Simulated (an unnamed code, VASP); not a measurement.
# NiS2 (Vaesite): VASP beside the unnamed code, part 2 of 4

Wanted: the spread between two codes on one cell, functional and k mesh.

VASP 6.6.1 and the unnamed code.

So far. Step 2 (VASP: band structure, LDA): Within 0.02 Å the cell has space group Pa-3; at a tight tolerance the distortion that goes with the magnetic order makes it Pbca.

In doubt: warnings of the run leave room for a lower electronic state (step 3), so energies may not be the lowest and differences between runs may mislead.

## 3. The unnamed code: band structure, LDA

Level of this step: the unnamed code beside VASP: Kohn-Sham DFT, plane waves, LDA (unnamed code).

The unnamed code runs on its default PAW (the set named soft_2) files.

The same cell, functional (in two slightly different forms), mesh and smearing now go to the unnamed code, which takes its cutoff from its data sets.

File input.yaml:

```yaml
crystal:
  lattice:
    - [5.6873, 0.0, 0.0]
    - [0.0, 5.6873, 0.0]
    - [0.0, 0.0, 5.6873]
  atoms:
    - { symbol: Ni, position: [0.0, 0.5, 0.5], spin: 1.0 }
    - { symbol: Ni, position: [0.5, 0.5, 0.0], spin: -1.0 }
    - { symbol: Ni, position: [0.5, 0.0, 0.5], spin: 1.0 }
    - { symbol: Ni, position: [0.0, 0.0, 0.0], spin: -1.0 }
    - { symbol: S, position: [0.3955277579, 0.1053051129, 0.8933268784] }
    - { symbol: S, position: [0.1044722421, 0.8946948871, 0.3933268784] }
    - { symbol: S, position: [0.8955277579, 0.3946948871, 0.1066731216] }
    - { symbol: S, position: [0.6044722421, 0.6053051129, 0.6066731216] }
    - { symbol: S, position: [0.6044722421, 0.8946948871, 0.1066731216] }
    - { symbol: S, position: [0.8955277579, 0.1053051129, 0.6066731216] }
    - { symbol: S, position: [0.1044722421, 0.6053051129, 0.8933268784] }
    - { symbol: S, position: [0.3955277579, 0.3946948871, 0.3933268784] }
hamiltonian:
  xc: lda
  pseudopotentials: { kind: paw }
magnetization:
  spin_polarized: true
kpoints:
  mp_grid: { grid: [4, 4, 4] }
  band_path:
    path:
      - [0.0, 0.0, 0.0]
      - [0.0, 0.07143, 0.0]
      - [0.0, 0.21429, 0.0]
      - [0.0, 0.28571, 0.0]
      - [0.0, 0.42857, 0.0]
      - [0.0, 0.5, 0.0]
      - [0.07143, 0.5, 0.0]
      - [0.21429, 0.5, 0.0]
      - [0.28571, 0.5, 0.0]
      - [0.42857, 0.5, 0.0]
      - [0.5, 0.5, 0.0]
      - [0.42857, 0.42857, 0.0]
      - [0.28571, 0.28571, 0.0]
      - [0.14286, 0.14286, 0.0]
      - [0.07143, 0.07143, 0.0]
      - [0.0, 0.0, 0.0]
      - [0.07143, 0.07143, 0.07143]
      - [0.21429, 0.21429, 0.21429]
      - [0.35714, 0.35714, 0.35714]
      - [0.42857, 0.42857, 0.42857]
      - [0.5, 0.5, 0.5]
      - [0.35714, 0.5, 0.35714]
      - [0.28571, 0.5, 0.28571]
      - [0.14286, 0.5, 0.14286]
      - [0.07143, 0.5, 0.07143]
      - [0.5, 0.5, 0.0]
      - [0.5, 0.5, 0.14286]
      - [0.5, 0.5, 0.21429]
      - [0.5, 0.5, 0.35714]
      - [0.5, 0.5, 0.5]
    npoints: 1
scf:
  occupations: { method: gaussian, width: 0.03 }
  n_extra_bands: 16
output:
  forces: true
  stress: true
  eigenvalues: true
```

Command:

```
> dft run input.yaml --threads 4 --pin off --max-ram 9216MiB --backend cpu --events-out ev --progress --plain --runs-dir out
```

Numbers of over 12 decimals in the logs are rounded to 6 here.

Log:

```text
scf.n_extra_bands = 16 over 60 filled bands (N_el = 120.0): the run solves 76 bands
Engine: dft, aarch64-unknown-linux-gnu
Pseudopotentials: kind: paw
Pseudopotential: Ni, paw, valence charge 18, recommended cutoff 420 eV (normal), Ni.paw
Pseudopotential: S, paw, valence charge 6, recommended cutoff 420 eV (normal), S.paw
Functional definition: SPW92
  exchange = slater_x
  correlation = pw_c
Crystal: 12 atoms, lattice volume = 183.958 Å³
Basis set: ecut = 420 eV, 3695 PW (Γ)
Bands: 76, of which v1, the nominal top of the filled ones, is band 60 counted from 1 (59 counted from 0)
Symmetry: 4 space group operations
Space group: P21/c (ITA 14), of the structure as read, at distance tolerance 5.7e-5 Å
Magnetic group: BNS 61.436 (UNI 534), of the structure as read, at distance tolerance 5.7e-5 Å
k-points: 30 of 64
Non-local potential: Ni, projectors of the file, l = 0: 3, l = 1: 2, l = 2: 3, l = 3: 1
Non-local potential: S, projectors of the file, l = 0: 2, l = 1: 2, l = 2: 2
PAW form: soft (Blöchl's): semilocal exchange-correlation on the pseudo side does not see the compensation charge
PAW frozen core: Ni, regenerated for the run's functional, and the local potential with it (the file was generated under x = pbe(κ = 0.804, μ = 0.219515), c = pbe(β = 0.066725))
PAW frozen core: S, regenerated for the run's functional, and the local potential with it (the file was generated under x = pbe(κ = 0.804, μ = 0.219515), c = pbe(β = 0.066725))
PAW one-centre angular grid: Ni, 590 points (default); XC on 64 Gauss nodes
PAW one-centre angular grid: S, 110 points (default); XC on 64 Gauss nodes
Initial density: superposition of atomic densities (chi_scale 0.1, normalization cell, long waves kept (reshape's long-wave potential 0.00 eV rms))
Starting moments: Σ|m| = 4 μB on 4 of 12 sites
Starting magnetic order: altermagnet, d-wave, planar spin-momentum locking; spin-degenerate planes through Γ normal to [0 0 1], [0 1 0] of the run's lattice
Initial wavefunctions: pseudopotential atomic-orbital guess
Functional: x = slater, c = lda
SCF iter   1: F=—  HF=-30046.649903 eV  |F-HF|=—  |Δ(HF+E_count)|=         —  Δρ=4.14e-2 (↑4.14e-2 ↓4.14e-2)  dr2=8.85e0  dr2_m=9.96e-1  M=0.002 μB ∫|m|=2.707 μB  β_m=0.30  ethr=3.10e-3  ⟨swp⟩=6.1  Hψ=17173  notcnv=0  defer=96
Mixer restart at iter 1: flushing history
preconditioner: auto → Kerker (q_TF=auto, 2.541 Å⁻¹)  [metal: Δε(μ)=0.008 eV  Ē_g=8.554 eV  σ=0.030 eV  W_gap=0.15  n_scr=56 (ndim 8)  ℏωp=25.7 eV  f_vac=0.000  D(μ)=15.05/eV (n_scr^D=178)]
spin=Collinear: Kerker preconditioning applied to the charge; magnetization (m = ρ↑ − ρ↓) channel mixes plain (no charge-response kernel on spin).
SCF iter   2: F=—  HF=-30050.648541 eV  |F-HF|=—  |Δ(HF+E_count)|=    4.00e0  Δρ=2.95e-2 (↑2.95e-2 ↓2.95e-2)  dr2=4.09e0  dr2_m=7.29e-1  M=0.000 μB ∫|m|=2.508 μB  β_m=0.58  ethr=3.10e-3  ⟨swp⟩=2.0  Hψ=6920  notcnv=0  defer=528
SCF iter   3: F=—  HF=-30054.201353 eV  |F-HF|=—  |Δ(HF+E_count)|=    3.55e0  Δρ=3.62e-2 (↑3.62e-2 ↓3.62e-2)  dr2=5.60e0  dr2_m=9.55e-1  M=-0.001 μB ∫|m|=1.229 μB  β_m=0.43  ethr=3.10e-3  ⟨swp⟩=2.8  Hψ=7266  notcnv=0  defer=534
SCF iter   4: F=—  HF=-30052.958351 eV  |F-HF|=—  |Δ(HF+E_count)|=    1.24e0  Δρ=1.54e-2 (↑1.54e-2 ↓1.54e-2)  dr2=7.11e-1  dr2_m=3.45e-2  M=-0.004 μB ∫|m|=1.118 μB  β_m=0.57  ethr=3.10e-3  ⟨swp⟩=3.8  Hψ=9308  notcnv=0  defer=480
SCF iter   5: F=—  HF=-30053.600800 eV  |F-HF|=—  |Δ(HF+E_count)|=   6.42e-1  Δρ=6.92e-3 (↑6.92e-3 ↓6.73e-3)  dr2=1.81e-1  dr2_m=4.04e-3  M=-0.011 μB ∫|m|=1.313 μB  β_m=0.78  ethr=5.93e-4  ⟨swp⟩=2.0  Hψ=6827  notcnv=0  defer=480
SCF iter   6: F=—  HF=-30053.693483 eV  |F-HF|=—  |Δ(HF+E_count)|=   9.27e-2  Δρ=3.90e-3 (↑3.90e-3 ↓3.41e-3)  dr2=3.33e-2  dr2_m=1.02e-2  M=-0.034 μB ∫|m|=1.488 μB  β_m=0.89  ethr=1.51e-4  ⟨swp⟩=2.0  Hψ=5994  notcnv=0  defer=480
SCF iter   7: F=—  HF=-30053.696019 eV  |F-HF|=—  |Δ(HF+E_count)|=   2.54e-3  Δρ=1.05e-3 (↑2.93e-4 ↓1.05e-3)  dr2=1.52e-3  dr2_m=5.78e-4  M=-0.062 μB ∫|m|=1.556 μB  β_m=0.95  ethr=2.77e-5  ⟨swp⟩=2.0  Hψ=6438  notcnv=0  defer=480
SCF iter   8: F=—  HF=-30053.698156 eV  |F-HF|=—  |Δ(HF+E_count)|=   2.14e-3  Δρ=2.18e-3 (↑2.18e-3 ↓1.44e-3)  dr2=1.61e-2  dr2_m=3.13e-4  M=-0.078 μB ∫|m|=1.618 μB  β_m=0.95  ethr=1.27e-6  ⟨swp⟩=2.0  Hψ=9150  notcnv=0  defer=480
SCF iter   9: F=—  HF=-30053.696487 eV  |F-HF|=—  |Δ(HF+E_count)|=   1.67e-3  Δρ=3.39e-4 (↑3.39e-4 ↓1.38e-4)  dr2=1.57e-4  dr2_m=6.51e-5  M=-0.090 μB ∫|m|=1.644 μB  β_m=0.97  ethr=1.27e-6  ⟨swp⟩=2.0  Hψ=8837  notcnv=0  defer=480
[...]
SCF iter  23: F=—  HF=-30053.696470 eV  |F-HF|=—  |Δ(HF+E_count)|=   2.25e-6  Δρ=5.74e-5 (↑5.74e-5 ↓5.03e-5)  dr2=1.24e-6  dr2_m=4.64e-6  M=-0.063 μB ∫|m|=1.658 μB  β_m=0.50  ethr=4.40e-10  ⟨swp⟩=2.0  Hψ=8207  notcnv=0  defer=480
SCF iter  24: F=—  HF=-30053.696469 eV  |F-HF|=—  |Δ(HF+E_count)|=   1.83e-6  Δρ=6.14e-5 (↑3.36e-5 ↓6.14e-5)  dr2=1.24e-6  dr2_m=3.68e-6  M=-0.045 μB ∫|m|=1.663 μB  β_m=0.93  ethr=4.40e-10  ⟨swp⟩=2.5  Hψ=8371  notcnv=0  defer=480
[...]
SCF iter  28: F=—  HF=-30053.696467 eV  |F-HF|=—  |Δ(HF+E_count)|=   2.43e-8  Δρ=2.54e-5 (↑2.54e-5 ↓2.21e-5)  dr2=6.24e-8  dr2_m=9.35e-7  M=0.007 μB ∫|m|=1.663 μB  β_m=0.75  ethr=9.08e-11  ⟨swp⟩=2.0  Hψ=7893  notcnv=0  defer=480  recentre
SCF iter  29: F=—  HF=-30053.696467 eV  |F-HF|=—  |Δ(HF+E_count)|=   7.95e-8  Δρ=5.51e-6 (↑5.51e-6 ↓3.77e-6)  dr2=8.78e-8  dr2_m=1.25e-8  M=0.005 μB ∫|m|=1.664 μB  β_m=0.88  ethr=5.20e-11  ⟨swp⟩=2.0  Hψ=8115  notcnv=0  defer=480
SCF iter  30: F=—  HF=-30053.696467 eV  |F-HF|=—  |Δ(HF+E_count)|=   5.94e-9  Δρ=5.18e-6 (↑5.18e-6 ↓1.95e-6)  dr2=3.94e-8  dr2_m=1.44e-8  M=0.003 μB ∫|m|=1.664 μB  β_m=0.68  ethr=5.20e-11  ⟨swp⟩=2.0  Hψ=6238  notcnv=0  defer=480
SCF iter  31: F=—  HF=-30053.696467 eV  |F-HF|=—  |Δ(HF+E_count)|=   1.20e-8  Δρ=9.43e-7 (↑9.43e-7 ↓2.97e-7)  dr2=2.34e-9  dr2_m=2.14e-10  M=0.000 μB ∫|m|=1.664 μB  β_m=0.72  ethr=3.29e-11  ⟨swp⟩=2.0  Hψ=8070  notcnv=0  defer=480
SCF iter  32: F=-30053.696467 eV  HF=-30053.696467 eV  |F-HF|=9.24e-10  |Δ(HF+E_count)|=  2.04e-10  Δρ=4.85e-7 (↑2.78e-7 ↓4.85e-7)  dr2=1.00e-9  dr2_m=2.29e-11  M=-0.000 μB ∫|m|=1.664 μB  ethr=1.95e-12  ⟨swp⟩=8.7  Hψ=19309  notcnv=0
SCF 1 converged in 32 iterations: F = -30053.696467 eV  dr2 = 1.00e-9
  greatest PAW one-centre occupation: 1.002 electrons in one spin orbital (limit 2), on the Ni atom at site 3 (counted from 0), in its partial waves of l = 1
Following the negative reading down, search 1: the free energy F (with its fill's electron-count term) along its direction. At the converged state itself: F - F(close) = -8.840e-10 eV
  point 1 (+, 4.0e-4 eV away): F - F(close) = -3.661e-7 eV
  point 2 (+, 1.6e-3 eV away): F - F(close) = -1.307e-6 eV
  point 3 (+, 6.4e-3 eV away): F - F(close) = -3.590e-6 eV
  point 4 (+, 2.6e-2 eV away): F - F(close) = +9.267e-6 eV
  point 5 (+, 1.0e-1 eV away): F - F(close) = +2.859e-4 eV
  point 6 (-, 4.0e-4 eV away): F - F(close) = -3.106e-7 eV
  point 7 (-, 1.6e-3 eV away): F - F(close) = -1.445e-6 eV
  point 8 (-, 6.4e-3 eV away): F - F(close) = -4.297e-6 eV
  point 9 (-, 2.6e-2 eV away): F - F(close) = +4.318e-6 eV
  point 10 (-, 1.0e-1 eV away): F - F(close) = +2.561e-4 eV
Following the negative reading down, search 2: the free energy F (with its fill's electron-count term) along its direction. At the converged state itself: F - F(close) = -8.840e-10 eV
  point 1 (+, 4.0e-4 eV away): F - F(close) = -4.035e-7 eV
  point 2 (+, 1.6e-3 eV away): F - F(close) = -1.503e-6 eV
  point 3 (+, 6.4e-3 eV away): F - F(close) = -4.685e-6 eV
  point 4 (+, 2.6e-2 eV away): F - F(close) = +3.256e-6 eV
  point 5 (+, 1.0e-1 eV away): F - F(close) = +2.605e-4 eV
  point 6 (-, 4.0e-4 eV away): F - F(close) = -3.205e-7 eV
  point 7 (-, 1.6e-3 eV away): F - F(close) = -1.434e-6 eV
  point 8 (-, 6.4e-3 eV away): F - F(close) = -3.772e-6 eV
  point 9 (-, 2.6e-2 eV away): F - F(close) = +1.004e-5 eV
  point 10 (-, 1.0e-1 eV away): F - F(close) = +3.028e-4 eV
The result is that of the SCF whose close was followed: search 1, along the negative reading of a close, found none of its 10 points lower; no lower state was reached; 0 iterations were spent on what was left
The SCF converged. A probe of the SCF map at the close read a value of the dielectric operator 1 − χ₀K of -0.013.
NSCF: frozen V_eff on 30 k-points
SCF converged after 32 iterations
Magnetization: -0.0000 μB (60.0000 up, 60.0000 down)
Absolute magnetization: 1.6656 μB (∫|ρ↑−ρ↓|, with the PAW one-centre terms)
Spin contamination: 0.6326 ħ² per cell (⟨S²⟩ above its minimum at these occupations)
Per-site moments (μB) at R_I (Å): [(0.330332, 0.986189), (-0.330344, 0.986189), (0.330332, 0.986189), (-0.330344, 0.986189), (-0.012684, 0.857277), (0.012682, 0.857277), (-0.012684, 0.857277), (0.012682, 0.857277), (-0.012684, 0.857277), (0.012682, 0.857277), (-0.012684, 0.857277), (0.012682, 0.857277)]
Free energy (F): -30053.696467 eV
Harris-Foulkes:  -30053.696467 eV  (|F-HF|=9.24e-10)
Internal energy: -30053.690454 eV  (E = F + TS)
E sigma→0 (E₀):  -30053.693460 eV
Entropy (-TS):   -0.006014 eV (-0.501 meV/atom)
Fermi energy:    10.490355 eV
--- Per-component energies (eV) ---
  E_band       = -1547.137966
  E_kinetic    = 1982.158835
  E_local      = -19887.242787  (includes V_loc(G=0)·N_el)
  E_nonlocal   = 2810.481904
  E_hartree    = 8426.277263
  E_xc         = -1103.368588
  E_vxc        = -1133.518608  (∫ρ·V_xc dr)
  E_paw        = -10816.277286  (= ΣΔE_a)
  E_vpaw       = -2171.574608  (= ΣTr[D̂ρ^β])
  E_aug_tail   = 0.001683  (compensation charges beyond the density's cutoff)
  E_ewald      = -11468.683539
  E_core_change = 2.962062  (= ΣΔE_core)
  E_smearing   = -0.006014  (= −TS)
  E_closure    = -0.000000  (closes the sum)
  Σ components = -30053.696467   (vs F -30053.696467, Δ=0.00e0)
--- Forces (eV/Å), atoms counted from 1 ---
  atom   1  Ni     0.00000000     0.00000000     0.00000000
  atom   2  Ni     0.00000000     0.00000000     0.00000000
  atom   3  Ni     0.00000000    -0.00000000     0.00000000
  atom   4  Ni     0.00000000     0.00000000     0.00000000
  atom   5  S     -0.16661489     0.14064992    -0.06961825
  atom   6  S      0.16661917    -0.14065608    -0.06961097
  atom   7  S     -0.16661489    -0.14064992     0.06961825
  atom   8  S      0.16661917     0.14065608     0.06961097
  atom   9  S      0.16661489    -0.14064992     0.06961825
  atom  10  S     -0.16661917     0.14065608     0.06961097
  atom  11  S      0.16661489     0.14064992    -0.06961825
  atom  12  S     -0.16661917    -0.14065608    -0.06961097
  max |Σ_I F_I| component: 5.55e-17 eV/Å
--- Stress (GPa, compression-positive) ---
      -11.549447       0.000000       0.000000
        0.000000     -11.545075      -0.000003
        0.000000      -0.000004     -11.275149
  P = ⅓ Tr σ = -11.4566 GPa (-114.566 kbar)
--- Band table (eV; the first three rows and the last of 60) ---
  k-point 0 ↑: bands = [... 56 lower, 9.7862, 9.8784, 9.9416, 11.4877, 11.5282, 11.5712, 11.6068, 12.1154, ... 12 higher]
  k-point 1 ↑: bands = [... 56 lower, 9.8118, 9.8393, 9.9885, 11.1261, 11.1354, 11.2954, 11.5036, 11.9589, ... 12 higher]
  k-point 2 ↑: bands = [... 56 lower, 9.8188, 10.1478, 10.2204, 10.4978, 10.5297, 10.8026, 11.5406, 11.7219, ... 12 higher]
  k-point 29 ↓: bands = [... 56 lower, 9.4778, 9.4778, 9.6690, 9.6690, 10.3743, 10.3743, 10.5160, 10.5160, ... 12 higher]
```

Elapsed: 2.1 min, on 4 threads of Arm Neoverse V1, shared host; peak memory 1.3 GiB.

The column dr2 measures how far the density is from self-consistency, as an energy; F and HF (Harris–Foulkes) agree once it is small.

## 4. Side by side

Known differences besides the PAW data sets themselves: the two LDA forms differ slightly; the data sets hold 120 valence electrons in the unnamed code (default PAW (the set named soft_2) files) and 88 in VASP; the cutoff is 420 eV in the unnamed code and 350 eV in VASP; the unnamed code makes its cores anew for this functional, VASP keeps those of its LDA data sets; site moments are counted in spheres of each program's own size. Total energies have different zeros and are not compared.

Compared:

| quantity | unnamed code | VASP | difference |
| --- | --- | --- | --- |
| pressure (GPa) | -11.46 | -11.82 | +0.36 |
| moment on Ni1 (μB) | 0.33 | 0.15 | +0.18 |
| moment on Ni2 (μB) | -0.33 | -0.15 | -0.18 |
| moment on Ni3 (μB) | 0.33 | 0.15 | +0.18 |
| moment on Ni4 (μB) | -0.33 | -0.15 | -0.18 |

Forces on 10 of the 12 atoms, picked by the larger force of the two programs (eV/Å; atoms numbered as in POSCAR):

| atom | unnamed code x, y, z | VASP x, y, z |
| --- | --- | --- |
| Ni1 | 0.000, 0.000, 0.000 | 0.000, 0.000, 0.000 |
| Ni4 | 0.000, 0.000, 0.000 | 0.000, 0.000, 0.000 |
| S5 | -0.167, 0.141, -0.070 | -0.102, 0.073, -0.021 |
| S6 | 0.167, -0.141, -0.070 | 0.102, -0.073, -0.021 |
| S7 | -0.167, -0.141, 0.070 | -0.102, -0.073, 0.021 |
| S8 | 0.167, 0.141, 0.070 | 0.102, 0.073, 0.021 |
| S9 | 0.167, -0.141, 0.070 | 0.102, -0.073, 0.021 |
| S10 | -0.167, 0.141, 0.070 | -0.102, 0.073, 0.021 |
| S11 | 0.167, 0.141, -0.070 | 0.102, 0.073, -0.021 |
| S12 | -0.167, -0.141, -0.070 | -0.102, -0.073, -0.021 |

The forces differ by 50 meV/Å r.m.s., which is 83.4 % of the r.m.s. force of 0.06 eV/Å (both taken over all components). By their total or site moments the two runs ended in different magnetic states; the other differences may follow from that, so they don't measure the programs' precision.

## 5. Looking for the cause

The difference is large enough to ask for its cause, so further runs change the set-up of one program at a time, as the table lists.

| run | difference in moment on Ni1 (μB) |
| --- | --- |
| as above | 0.18 |
| a start from the moments at which VASP ended, with the unnamed code's search for lower states switched off | 0.18 |
| cores kept as stored, as VASP does, whose cores stay as stored | -0.18 |
| unnamed code's all-electron LAPW method | 0.18 |
| unnamed code's larger PAW set (cutoff 1080 eV) | -0.17 |
| norm-conserving potentials (cutoff 1333 eV) | 0.19 |

Wall times of the further runs, in the table's order: the unnamed code 93 s, the unnamed code 84 s, the unnamed code 4.6 min, the unnamed code 4 min and the unnamed code 2.5 min, on 4 threads of Arm Neoverse V1, shared host.

(Part 2 of 4 ends here.)

[Lines on the potential files, build, host, timing and source positions are cut from VASP's logs without a mark.]

[Logs are printed without paths, hosts, clocks, repeated set-up lines and the standing remarks that a program may print on its own settings, such as how far it seeks lower states.]

[Hosts, paths, dates, database ids (printed as entryN), source tags and the programs' standing remarks are cut or masked in the printed files.]
